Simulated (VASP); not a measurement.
# CsLuS2 (R-3m) in VASP: further runs

CsLuS2 is run at these levels: r2SCAN; tasks: single point.

Everything below comes from runs of VASP 6.6.1. Logs are shortened: lines on timing, memory, paths and dates and some standing lists are left out, and cuts for length are marked.

### 1 The cell of the first run

Symmetry: R-3m, No. 166, trigonal system. The conventional cell has a = 4.063 Å, b = 4.063 Å, c = 24.470 Å, α = 90.00°, β = 90.00°, γ = 120.00°. Cs (site symmetry -3m) has 6 S at 3.54 Å and 6 Cs at 4.06 Å and 6 Lu at 4.70 Å within 4.8 Å. Within 3.6 Å of Lu (site symmetry -3m) lie 6 S at 2.75 Å. S (site symmetry 3m) has 3 Lu at 2.75 Å and 3 Cs at 3.54 Å and 3 S at 3.70 Å within 3.8 Å.

### 2 Single point, r2SCAN

POSCAR reads:

```
CsLuS2
1.0
    2.0313318211      1.1727899737      8.1565473837
   -2.0313318211      1.1727899737      8.1565473837
    0.0000000000     -2.3455799474      8.1565473837
Cs Lu S
1 1 2
Direct
    0.0000000000      0.0000000000      0.0000000000
    0.5000000000      0.5000000000      0.5000000000
    0.7748442308      0.7748442308      0.7748442308
    0.2251557692      0.2251557692      0.2251557692
```

INCAR.step1 reads:

```
PREC = Accurate
ENCUT = 520
ISMEAR = 0
SIGMA = 0.01
LREAL = F
LASPH = T
NELM = 80
NBANDS = 31
GGA = PE
ALGO = Normal
EDIFF = 1E-4
LWAVE = T
LCHARG = F
```

INCAR.step2 reads:

```
PREC = Accurate
ENCUT = 520
EDIFF = 1E-6
ISMEAR = 0
SIGMA = 0.01
LREAL = F
LASPH = T
NELM = 80
ALGO = Normal
ISIF = 2
LWAVE = F
LCHARG = F
METAGGA = R2SCAN
LMIXTAU = T
NBANDS = 31
ISTART = 1
```

KPOINTS reads:

```
Automatic mesh
0
Gamma
  6 6 6
```

Potentials or basis: VASP PAW PBE potentials, release 64 (Cs_sv, Lu, S).

On the command line:

```sh
$ cat potpaw_PBE.64/Cs_sv/POTCAR potpaw_PBE.64/Lu/POTCAR potpaw_PBE.64/S/POTCAR > POTCAR
$ cp INCAR.step1 INCAR
$ mpirun -np 1 vasp_std > vasp.out
$ cp INCAR.step2 INCAR
$ mpirun -np 1 vasp_std > vasp.out
```

OUTCAR:

```text
PREC = Accurate
   ENCUT = 520
   EDIFF = 1E-6
   ISMEAR = 0
   LREAL = F
   LASPH = T
   NELM = 80
   ISIF = 2
   METAGGA = R2SCAN
   ISTART = 1

 ion  position               nearest neighbor table
   1  0.000  0.000  0.000-
   2  0.500  0.500  0.500-   4 2.75   3 2.75   4 2.75   4 2.75   3 2.75   3 2.75
   3  0.775  0.775  0.775-   2 2.75   2 2.75   2 2.75
   4  0.225  0.225  0.225-   2 2.75   2 2.75   2 2.75

  LATTYP: Found a trigonal (rhomboedric) cell.
 ALAT       =     8.4871084895
 COS(alpha) =     0.8854296521

  Lattice vectors:

 A1 = (   2.0313318211,   1.1727899737,   8.1565473837)
 A2 = (  -2.0313318211,   1.1727899737,   8.1565473837)
 A3 = (   0.0000000000,  -2.3455799474,   8.1565473837)

Analysis of symmetry for initial positions (statically):
=====================================================================
 Subroutine PRICEL returns:
 Original cell was already a primitive cell.

 Routine SETGRP: Setting up the symmetry group for a
 trigonal (rhombohedral) supercell.

 Subroutine GETGRP returns: Found 12 space group operations
 (whereof 12 operations were pure point group operations)
 out of a pool of 12 trial point group operations.

The static configuration has the point symmetry D_3d.

Analysis of symmetry for dynamics (positions and initial velocities):
=====================================================================
 Subroutine PRICEL returns:
 Original cell was already a primitive cell.

 Routine SETGRP: Setting up the symmetry group for a
 trigonal (rhombohedral) supercell.

 Subroutine GETGRP returns: Found 12 space group operations
 (whereof 12 operations were pure point group operations)
 out of a pool of 12 trial point group operations.

The dynamic configuration has the point symmetry D_3d.

 Subroutine INISYM returns: Found 12 space group operations
 (whereof 12 operations are pure point group operations),
 and found     1 'primitive' translations

----------------------------------------------------------------------------------------

                                     Primitive cell

  volume of cell :     116.5893

  direct lattice vectors                    reciprocal lattice vectors
     2.031331821  1.172789974  8.156547384     0.246143931  0.142111265  0.040866965
    -2.031331821  1.172789974  8.156547384    -0.246143931  0.142111265  0.040866965
     0.000000000 -2.345579947  8.156547384     0.000000000 -0.284222530  0.040866965

  length of vectors
     8.487108489  8.487108489  8.487108489     0.287145530  0.287145530  0.287145530

  position of ions in fractional coordinates (direct lattice)
     0.000000000  0.000000000  0.000000000
     0.500000000  0.500000000  0.500000000
     0.774844231  0.774844231  0.774844231
     0.225155769  0.225155769  0.225155769

  ion indices of the primitive-cell ions
   primitive index   ion index
                 1           1
                 2           2
                 3           3
                 4           4

----------------------------------------------------------------------------------------

 KPOINTS: Automatic mesh

Automatic generation of k-mesh.
 Grid dimensions read from file:
 generate k-points for:    6    6    6

 Generating k-lattice:

  Cartesian coordinates                     Fractional coordinates (reciprocal lattice)
     0.041023989  0.023685211  0.006811161     0.166666667 -0.000000000 -0.000000000
    -0.041023989  0.023685211  0.006811161    -0.000000000  0.166666667 -0.000000000
     0.000000000 -0.047370422  0.006811161    -0.000000000 -0.000000000  0.166666667

  Length of vectors
     0.047857588  0.047857588  0.047857588

  Shift w.r.t. Gamma in fractional coordinates (k-lattice)
     0.000000000  0.000000000  0.000000000

 Subroutine IBZKPT returns following result:
 ===========================================

 Found     32 irreducible k-points:

 Following reciprocal coordinates:
            Coordinates               Weight
  0.000000  0.000000  0.000000      1.000000
  0.166667  0.000000  0.000000      6.000000
  0.333333  0.000000  0.000000      6.000000
  0.500000  0.000000  0.000000      3.000000
  0.166667  0.166667  0.000000      6.000000
  0.333333  0.166667  0.000000     12.000000
[... 16 lines left out ...]
  0.500000  0.500000  0.166667      6.000000
 -0.333333  0.500000  0.166667     12.000000
 [... further k-points ...]
   k-points           NKPTS =     32   k-points in BZ     NKDIM =     32   number of bands    NBANDS=     31
   number of dos      NEDOS =    301   number of ions     NIONS =      4
   total plane-waves  NPLWV = 262144
   dimension x,y,z NGX =    64 NGY =   64 NGZ =   64
   dimension x,y,z NGXF=   128 NGYF=  128 NGZF=  128
   ions per type =               1   1   2
   NGX,Y,Z   is equivalent  to a cutoff of  12.54, 12.54, 12.54 a.u.
   NGXF,Y,Z  is equivalent  to a cutoff of  25.07, 25.07, 25.07 a.u.
 SYSTEM =  unknown system
   PREC   = accura    normal or accurate (medium, high low for compatibility)
   ISTART =      1    job   : 0-new  1-cont  2-samecut
   ICHARG =      0    charge: 1-file 2-atom 10-const
   ISPIN  =      1    spin polarized calculation?
   LNONCOLLINEAR =      F non collinear calculations
   LSORBIT =      F    spin-orbit coupling
   LASPH  =      T    aspherical Exc in radial PAW
   ENCUT  =  520.0 eV  38.22 Ry    6.18 a.u.  15.78 15.78 15.78*2*pi/ulx,y,z
   NELM   =     80;   NELMIN=  2; NELMDL=  0     # of ELM steps
   EDIFF  = 0.1E-05   stopping-criterion for ELM
   LREAL  =      F    real-space projection
   EDIFFG = 0.1E-04   stopping-criterion for IOM
   NSW    =      0    number of steps for IOM
   IBRION =     -1    ionic relax: 0-MD 1-quasi-New 2-CG
   NFREE  =      0    steps in history (QN), initial steepest desc. (CG)
   ISIF   =      2    stress and relaxation
   ISYM   =      2    0-nonsym 1-usesym 2-fastsym
   POTIM  = 0.5000    time-step for ionic-motion
   TEBEG  =    0.0;   TEEND  =   0.0 temperature during run
   PSTRESS=    0.0 pullay stress
   NELECT =      46.0000    total number of electrons
   NUPDOWN=      -1.0000    fix difference up-down
   EMIN   =  10.00;   EMAX   =-10.00  energy-range for DOS
   EFERMI =   0.00;   METHOD = LEGACY
   ISMEAR =     0;   SIGMA  =   0.01  broadening in eV -4-tet -1-fermi 0-gaus
   EFERMI_NEDOS =   21; number of points for ismear=-14 and -15
   IALGO  =     38    algorithm
   IMIX   =      4    mixing-type and parameters
     AMIX     =   0.40;   BMIX     =  1.00
     AMIX_MAG =   1.60;   BMIX_MAG =  1.00
  volume/ion in A,a.u.               =      29.15       196.70
  Fermi-wavevector in a.u.,A,eV,Ry     =   1.200718  2.269029 19.615858  1.441725
  Thomas-Fermi vector in A             =   2.336547
   LORBIT       =      0    0 simple, 1 ext, 2 COOP (PROOUT), +10 PAW based schemes
   METAGGA = R2SCAN    functional components
   LHFCALC =     F    Hartree Fock is set to
   AEXX    =    0.0000 exact exchange contribution
   IVDW    =     0    specifies the selected vdW correction
   LEPSILON=     F    determine dielectric tensor
   LRPA    =     F    only Hartree local field effects (RPA)
 non-spin polarized calculation
 Gauss-broadening in eV      SIGMA  =   0.01
  energy-cutoff  :      520.00
  volume of cell :      116.59
 maximum number of plane-waves:      3174
   NGX = 31   NGY = 31   NGZ = 31

 number of electron      46.0000009 magnetization

 Free energy of the ion-electron system (eV)
  ---------------------------------------------------
  ext. energy  EPLUGINS =         0.00000000
  ---------------------------------------------------
  free energy    TOTEN  =       -87.39708788 eV

  energy without entropy =      -87.39708788  energy(sigma->0) =      -87.39708788

 E-fermi :   1.8250     XC(G=0):  -9.6359

 val. band max:        1.7445524014   @ k =   0.0000   0.0000   0.0000
 cond. band min:       4.2594811696   @ k =   0.5000   0.5000   0.0000
 fundamental gap:      2.5149287683
 Fermi energy:         1.8249586348

 k-point     1 :       0.0000    0.0000    0.0000
  band No.  band energies     occupation
      1     -54.9353      2.00000
      2     -24.9910      2.00000
      3     -24.8693      2.00000
      4     -24.8693      2.00000
      5     -20.3147      2.00000
      6     -10.2399      2.00000
[... 23 lines left out ...]
     30       7.7573      0.00000
     31       8.0482      0.00000

 k-point     2 :       0.1667    0.0000    0.0000
  band No.  band energies     occupation
      1     -54.9348      2.00000
      2     -24.9861      2.00000
      3     -24.8932      2.00000
      4     -24.8744      2.00000
      5     -20.2710      2.00000
      6     -10.0797      2.00000
[... 23 lines left out ...]
     30       7.8905      0.00000
     31       8.6339      0.00000

 k-point     3 :       0.3333    0.0000    0.0000
  band No.  band energies     occupation
      1     -54.9338      2.00000
      2     -24.9765      2.00000
      3     -24.9400      2.00000
      4     -24.8847      2.00000
      5     -20.1813      2.00000
      6      -9.7477      2.00000
[... 23 lines left out ...]
     30       8.6114      0.00000
     31       8.7419      0.00000

 k-point     4 :       0.5000    0.0000    0.0000
  band No.  band energies     occupation
      1     -54.9332      2.00000
      2     -24.9735      2.00000
      3     -24.9614      2.00000
      4     -24.8898      2.00000
      5     -20.1351      2.00000
      6      -9.6475      2.00000
[... 23 lines left out ...]
     30       9.1504      0.00000
     31       9.2376      0.00000

 k-point     5 :       0.1667    0.1667    0.0000
  band No.  band energies     occupation
      1     -54.9348      2.00000
      2     -24.9861      2.00000
      3     -24.8932      2.00000
      4     -24.8744      2.00000
      5     -20.2710      2.00000
      6     -10.0943      2.00000
[... 23 lines left out ...]
     30       8.1022      0.00000
     31       8.4448      0.00000
[... 542 lines left out ...]
     30       8.5920      0.00000
     31       9.1588      0.00000

 k-point    22 :      -0.1667    0.3333    0.1667
  band No.  band energies     occupation
      1     -54.9332      2.00000
      2     -24.9716      2.00000
      3     -24.9509      2.00000
      4     -24.9024      2.00000
      5     -20.1353      2.00000
      6      -9.5914      2.00000
[... 23 lines left out ...]
     30       8.5398      0.00000
     31       8.7745      0.00000

 k-point    23 :       0.5000    0.5000    0.1667
  band No.  band energies     occupation
      1     -54.9338      2.00000
      2     -24.9765      2.00000
      3     -24.9400      2.00000
      4     -24.8847      2.00000
      5     -20.1812      2.00000
      6      -9.7738      2.00000
[... 23 lines left out ...]
     30       8.3387      0.00000
     31       8.6797      0.00000

 k-point    24 :      -0.3333    0.5000    0.1667
  band No.  band energies     occupation
      1     -54.9332      2.00000
      2     -24.9716      2.00000
      3     -24.9509      2.00000
      4     -24.9024      2.00000
      5     -20.1353      2.00000
      6      -9.5510      2.00000
[... 23 lines left out ...]
     30       8.6235      0.00000
     31       8.7984      0.00000

 [... further k-points ...]

------------------------ aborting loop because EDIFF is reached ----------------------------------------

  FORCE on cell =-STRESS in cart. coord.  units (eV):
  Direction    XX          YY          ZZ          XY          YZ          ZX
  --------------------------------------------------------------------------------------
  -------------------------------------------------------------------------------------
  Total       -1.2836283     -1.2836283     -1.3676875      0.0000000      0.0000000      0.0000000
  in kB      -17.6396980    -17.6396980    -18.7948440      0.0000000      0.0000000      0.0000000
  external PRESSURE =     -18.0247467 kB  Pullay stress =       0.0000000 kB

 VOLUME and BASIS-vectors are now :
 -----------------------------------------------------------------------------
  energy-cutoff  :      520.00
  volume of cell :      116.59
      direct lattice vectors                 reciprocal lattice vectors
     2.031331821  1.172789974  8.156547384     0.246143931  0.142111265  0.040866965
    -2.031331821  1.172789974  8.156547384    -0.246143931  0.142111265  0.040866965
     0.000000000 -2.345579947  8.156547384     0.000000000 -0.284222530  0.040866965

 POSITION                                       TOTAL-FORCE (eV/Angst)
 -----------------------------------------------------------------------------------
      0.00000      0.00000      0.00000         0.000000      0.000000     -0.000000
      0.00000      0.00000     12.23482         0.000000      0.000000     -0.000000
      0.00000      0.00000     18.96016         0.000000     -0.000000     -0.026875
      0.00000      0.00000      5.50948         0.000000      0.000000      0.026875
 -----------------------------------------------------------------------------------
    total drift:                                0.000000      0.000000      0.000000

  FREE ENERGIE OF THE ION-ELECTRON SYSTEM (eV)
  ---------------------------------------------------
  free  energy   TOTEN  =       -87.3970878839 eV

  energy  without entropy=      -87.3970878839  energy(sigma->0) =      -87.39708788
```

Run time: 33 min. Hardware: 1 thread of Oxide Virtual Turin-like, shared host; peak memory 0.7 GiB.

Results:

```
Free energy            : -87.3971 eV
Pressure               : -1.8 GPa
Largest force          : 0.027 eV/Å
Band gap on the k mesh : 2.51 eV (least direct gap 3.18 eV)
```

Forces in eV/Å, atoms in the order of the input:
```
Cs   0.000  0.000  0.000
Lu   0.000  0.000  0.000
S    0.000  0.000 -0.027
S    0.000  0.000  0.027
```

Levels at points of the mesh, in eV from the valence-band top:
```tsv
k point	band 20	band 21	band 22	band 23	band 24	band 25	band 26	band 27
(0.00, 0.00, 0.00)	-1.66	-0.12	0.00	0.00	3.18	4.11	4.18	4.18
(0.50, 0.00, 0.00)	-1.35	-1.14	-1.12	-0.94	3.26	3.48	5.43	5.59
(0.50, 0.50, 0.00)	-1.59	-1.44	-0.83	-0.67	2.51	4.46	5.42	5.93
(0.50, 0.50, 0.50)	-1.63	-0.77	-0.07	-0.07	3.52	4.23	4.26	4.26
```

Caveat: the PAW data sets were made with another functional, which shifts forces and pressure a little; spin-orbit coupling is left out, which moves the levels of the heavy elements.

### 3 Single point, r2SCAN

POSCAR is that of step 2.

INCAR.step1 reads:

```
SYSTEM = CsLuS2
PREC = Accurate
ENCUT = 520
ISMEAR = 0
SIGMA = 0.01
LREAL = .FALSE.
LASPH = .TRUE.
NELM = 100
NBANDS = 31
GGA = PE
ALGO = Normal
EDIFF = 1E-4
LWAVE = .TRUE.
LCHARG = .FALSE.
```

INCAR.step2 reads:

```
SYSTEM = CsLuS2
PREC = Accurate
ENCUT = 520
EDIFF = 1E-6
ISMEAR = 0
SIGMA = 0.01
LREAL = .FALSE.
LASPH = .TRUE.
NELM = 100
ALGO = Normal
ISIF = 2
LWAVE = .FALSE.
LCHARG = .TRUE.
METAGGA = R2SCAN
LMIXTAU = .TRUE.
LELF = .TRUE.
LVHAR = .TRUE.
NBANDS = 31
ISTART = 1
```

KPOINTS reads:

```
regular mesh
0
G
  6 6 6
  0 0 0
```

Potentials or basis: VASP PAW PBE potentials, release 64 (Cs_sv, Lu, S).

On the command line:

```sh
$ cat potpaw_PBE.64/Cs_sv/POTCAR potpaw_PBE.64/Lu/POTCAR potpaw_PBE.64/S/POTCAR > POTCAR
$ cp INCAR.step1 INCAR
$ mpirun -np 1 vasp_std > vasp.out
$ cp INCAR.step2 INCAR
$ mpirun -np 1 vasp_std > vasp.out
```

OUTCAR:

```text
SYSTEM = CsLuS2
   PREC = Accurate
   ENCUT = 520
   EDIFF = 1E-6
   ISMEAR = 0
   LREAL = .FALSE.
   LASPH = .TRUE.
   NELM = 100
   ISIF = 2
   METAGGA = R2SCAN
   ISTART = 1

 ion  position               nearest neighbor table
   1  0.000  0.000  0.000-
   2  0.500  0.500  0.500-   4 2.75   3 2.75   4 2.75   4 2.75   3 2.75   3 2.75
   3  0.775  0.775  0.775-   2 2.75   2 2.75   2 2.75
   4  0.225  0.225  0.225-   2 2.75   2 2.75   2 2.75
[... 1015 lines left out ...]

  FORCE on cell =-STRESS in cart. coord.  units (eV):
  Direction    XX          YY          ZZ          XY          YZ          ZX
  --------------------------------------------------------------------------------------
  -------------------------------------------------------------------------------------
  Total       -1.2836283     -1.2836283     -1.3676875      0.0000000      0.0000000      0.0000000
  in kB      -17.6396980    -17.6396980    -18.7948440      0.0000000      0.0000000      0.0000000
  external PRESSURE =     -18.0247467 kB  Pullay stress =       0.0000000 kB

 VOLUME and BASIS-vectors are now :
 -----------------------------------------------------------------------------
  energy-cutoff  :      520.00
  volume of cell :      116.59
      direct lattice vectors                 reciprocal lattice vectors
     2.031331821  1.172789974  8.156547384     0.246143931  0.142111265  0.040866965
    -2.031331821  1.172789974  8.156547384    -0.246143931  0.142111265  0.040866965
     0.000000000 -2.345579947  8.156547384     0.000000000 -0.284222530  0.040866965

 POSITION                                       TOTAL-FORCE (eV/Angst)
 -----------------------------------------------------------------------------------
      0.00000      0.00000      0.00000         0.000000      0.000000     -0.000000
      0.00000      0.00000     12.23482         0.000000      0.000000     -0.000000
      0.00000      0.00000     18.96016         0.000000     -0.000000     -0.026875
      0.00000      0.00000      5.50948         0.000000      0.000000      0.026875
 -----------------------------------------------------------------------------------
    total drift:                                0.000000      0.000000      0.000000

  FREE ENERGIE OF THE ION-ELECTRON SYSTEM (eV)
  ---------------------------------------------------
  free  energy   TOTEN  =       -87.3970878839 eV

  energy  without entropy=      -87.3970878839  energy(sigma->0) =      -87.39708788
```

OUTCAR.step1:

```text
SYSTEM = CsLuS2
   PREC = Accurate
   ENCUT = 520
   ISMEAR = 0
   LREAL = .FALSE.
   LASPH = .TRUE.
[... 1045 lines left out ...]
      0.00000      0.00000     12.23482        -0.000000      0.000000      0.000000
      0.00000      0.00000     18.96016         0.000000     -0.000000     -0.089642
      0.00000      0.00000      5.50948         0.000000      0.000000      0.089642
 -----------------------------------------------------------------------------------
    total drift:                                0.000000      0.000000      0.000000

  FREE ENERGIE OF THE ION-ELECTRON SYSTEM (eV)
  ---------------------------------------------------
  free  energy   TOTEN  =       -20.7380079640 eV

  energy  without entropy=      -20.7380079640  energy(sigma->0) =      -20.73800796
```

OSZICAR.step1:

```text
N       E                     dE             d eps       ncg     rms          rms(c)
DAV:   1     0.329399374230E+03    0.32940E+03   -0.19246E+04  2832   0.376E+03
DAV:   2     0.243861080345E+02   -0.30501E+03   -0.28547E+03  2513   0.623E+02
DAV:   3    -0.186300411185E+02   -0.43016E+02   -0.42326E+02  2488   0.122E+02
DAV:   4    -0.220031901694E+02   -0.33731E+01   -0.33564E+01  3368   0.327E+01
DAV:   5    -0.221055144731E+02   -0.10232E+00   -0.10222E+00  2910   0.422E+00    0.821E+00
DAV:   6    -0.207922966185E+02    0.13132E+01   -0.25042E+00  3318   0.559E+01    0.556E+00
DAV:   7    -0.207478022713E+02    0.44494E-01   -0.21417E+00  2588   0.605E+00    0.305E+00
DAV:   8    -0.207427630068E+02    0.50393E-02   -0.29128E-01  2822   0.554E+00    0.658E-01
DAV:   9    -0.207363454573E+02    0.64175E-02   -0.33978E-02  3019   0.258E+00    0.300E-01
DAV:  10    -0.207372907898E+02   -0.94533E-03   -0.75464E-03  3042   0.470E-01    0.180E-01
DAV:  11    -0.207380947350E+02   -0.80395E-03   -0.17265E-03  2480   0.326E-01    0.733E-02
DAV:  12    -0.207380079640E+02    0.86771E-04   -0.62569E-04  2530   0.201E-01
   1 F= -.20738008E+02 E0= -.20738008E+02  d E =-.788687-146
```

Run time: 35 min. Hardware: 1 thread of Oxide Virtual Turin-like, shared host; peak memory 0.7 GiB.

Results:

```yaml
Free_energy: -87.3971 eV
Pressure: -1.8 GPa
Largest_force: 0.027 eV/Å
Band_gap_on_the_k_mesh: 2.51 eV (least direct gap 3.18 eV)
```

Forces in eV/Å, atoms in the order of the input:
```
Cs   0.000  0.000  0.000
Lu   0.000  0.000  0.000
S    0.000  0.000 -0.027
S    0.000  0.000  0.027
```

Stress tensor (GPa, compression positive):
```
-1.76  0.00  0.00
 0.00 -1.76  0.00
 0.00  0.00 -1.88
```

Caveat: the PAW data sets were made with another functional, which shifts forces and pressure a little; spin-orbit coupling is left out, which moves the levels of the heavy elements.
